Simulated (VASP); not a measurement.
# Pb, energy along a vibration (SMASS = -2): which settings are enough?

Pb, Fd-3m (no. 227), atoms displaced along the mode, 2 atoms in the cell. PBEsol, energy along a line of displacements; PAW potentials Pb (PBE set). VASP 6.6.1.

Wanted: harmonic frequency within 1 %.

Space group without the displacement: Fd-3m (no. 227); Mode: optical mode at Gamma along x.

POSCAR:
```
Pb
1.0
    0.0000000000      3.4390000555      3.4390000555
    3.4390000555      0.0000000000      3.4390000555
    3.4390000555      3.4390000555      0.0000000000
Pb
2
Direct
    0.7558156440      0.7441843560      0.7441843560
    0.4941843560      0.5058156440      0.5058156440

    0.0100000000   0.0000000000   0.0000000000
   -0.0100000000   0.0000000000   0.0000000000
```

The series start from k mesh: 5 × 5 × 5; Cutoff (eV): 260; Step along the mode (Å): 0.02; Smearing width (eV): 0.15. Each series keeps the choices made before it, and each single choice may use up half of a tolerance.

## k mesh

| k mesh | Harmonic frequency (THz) | Time (s) |
|---|---|---|
| 2 × 2 × 2 | -3.424 | 15 |
| 3 × 3 × 3 | -2.793 | 18 |
| 4 × 4 × 4 | -0.4939 | 23 |
| 5 × 5 × 5 | 2.459 | 32 |
| 6 × 6 × 6 | 2.882 | 48 |
| 8 × 8 × 8 | 3.223 | 96 |
| 10 × 10 × 10 (reference) | 3.53 | 158 |

A negative value means an imaginary frequency: the crystal is unstable along this mode.

## Cutoff (eV)

| Cutoff (eV) | Harmonic frequency (THz) | Time (s) |
|---|---|---|
| 140 | 3.534 | 64 |
| 170 | 3.531 | 86 |
| 200 | 3.531 | 73 |
| 230 | 3.53 | 70 |
| 260 | 3.53 | 158 |
| 300 (reference) | 3.53 | 166 |

## Smearing width (eV)

| Smearing width (eV) | Harmonic frequency (THz) | Time (s) |
|---|---|---|
| 0.4 | 3.401 | 64 |
| 0.3 | 3.39 | 63 |
| 0.2 | 3.44 | 62 |
| 0.15 | 3.534 | 64 |
| 0.1 (reference) | 3.614 | 63 |

These runs use the 10 × 10 × 10 mesh.

## Question

The rows run from the loosest to the tightest. For each series: choose the loosest value from which every tighter one stays within half of the tolerance.

## Answer

- k mesh: 10 × 10 × 10, the tightest run, since the next looser one is off by more than half of the tolerance (convergence isn't shown beyond it)
- Cutoff (eV): 140
- Smearing width (eV): 0.1, the tightest run, since the next looser one is off by more than half of the tolerance (convergence isn't shown beyond it)

## All choices together

| Input | Harmonic frequency (THz) | Time (s) |
|---|---|---|
| defaults on a coarse mesh (naive) | -2.17 | 2.4 |
| chosen settings | 3.614 | 63 |
| reference settings throughout | 3.58 | 155 |

The chosen settings stay within the tolerance of the reference run, but the reference itself isn't shown to be converged in: k mesh, Smearing width (eV).

## The input

INCAR:
```
ALGO = Normal
EDIFF = 1E-7
ENCUT = 140
GGA = PS
IBRION = 0
ISMEAR = 1
ISYM = 0
IWAVPR = 11
KPAR = 2
LASPH = T
LCHARG = F
LREAL = F
LWAVE = F
NELMIN = 4
NSW = 9
POTIM = 1
PREC = Accurate
SIGMA = 0.1
SMASS = -2
```

KPOINTS:
```
Automatic mesh
0
Gamma
  10 10 10
  0 0 0
```

Commands:
```
cat potpaw_PBE.64/Pb/POTCAR > POTCAR
mpirun -np 2 vasp_std > vasp.out
```

The chosen input took VASP 6.6.1 63 s on 2 cores (Intel Xeon Platinum 8375C @ 2.90GHz (Ice Lake)), a shared host.

## An input that fails: POTIM multiplies the typed steps tenfold

It runs to its end, but against the unchanged starting input it is off by 758 % in the harmonic frequency.

Changes against the starting input:
```
- POTIM = 1
+ POTIM = 10
```
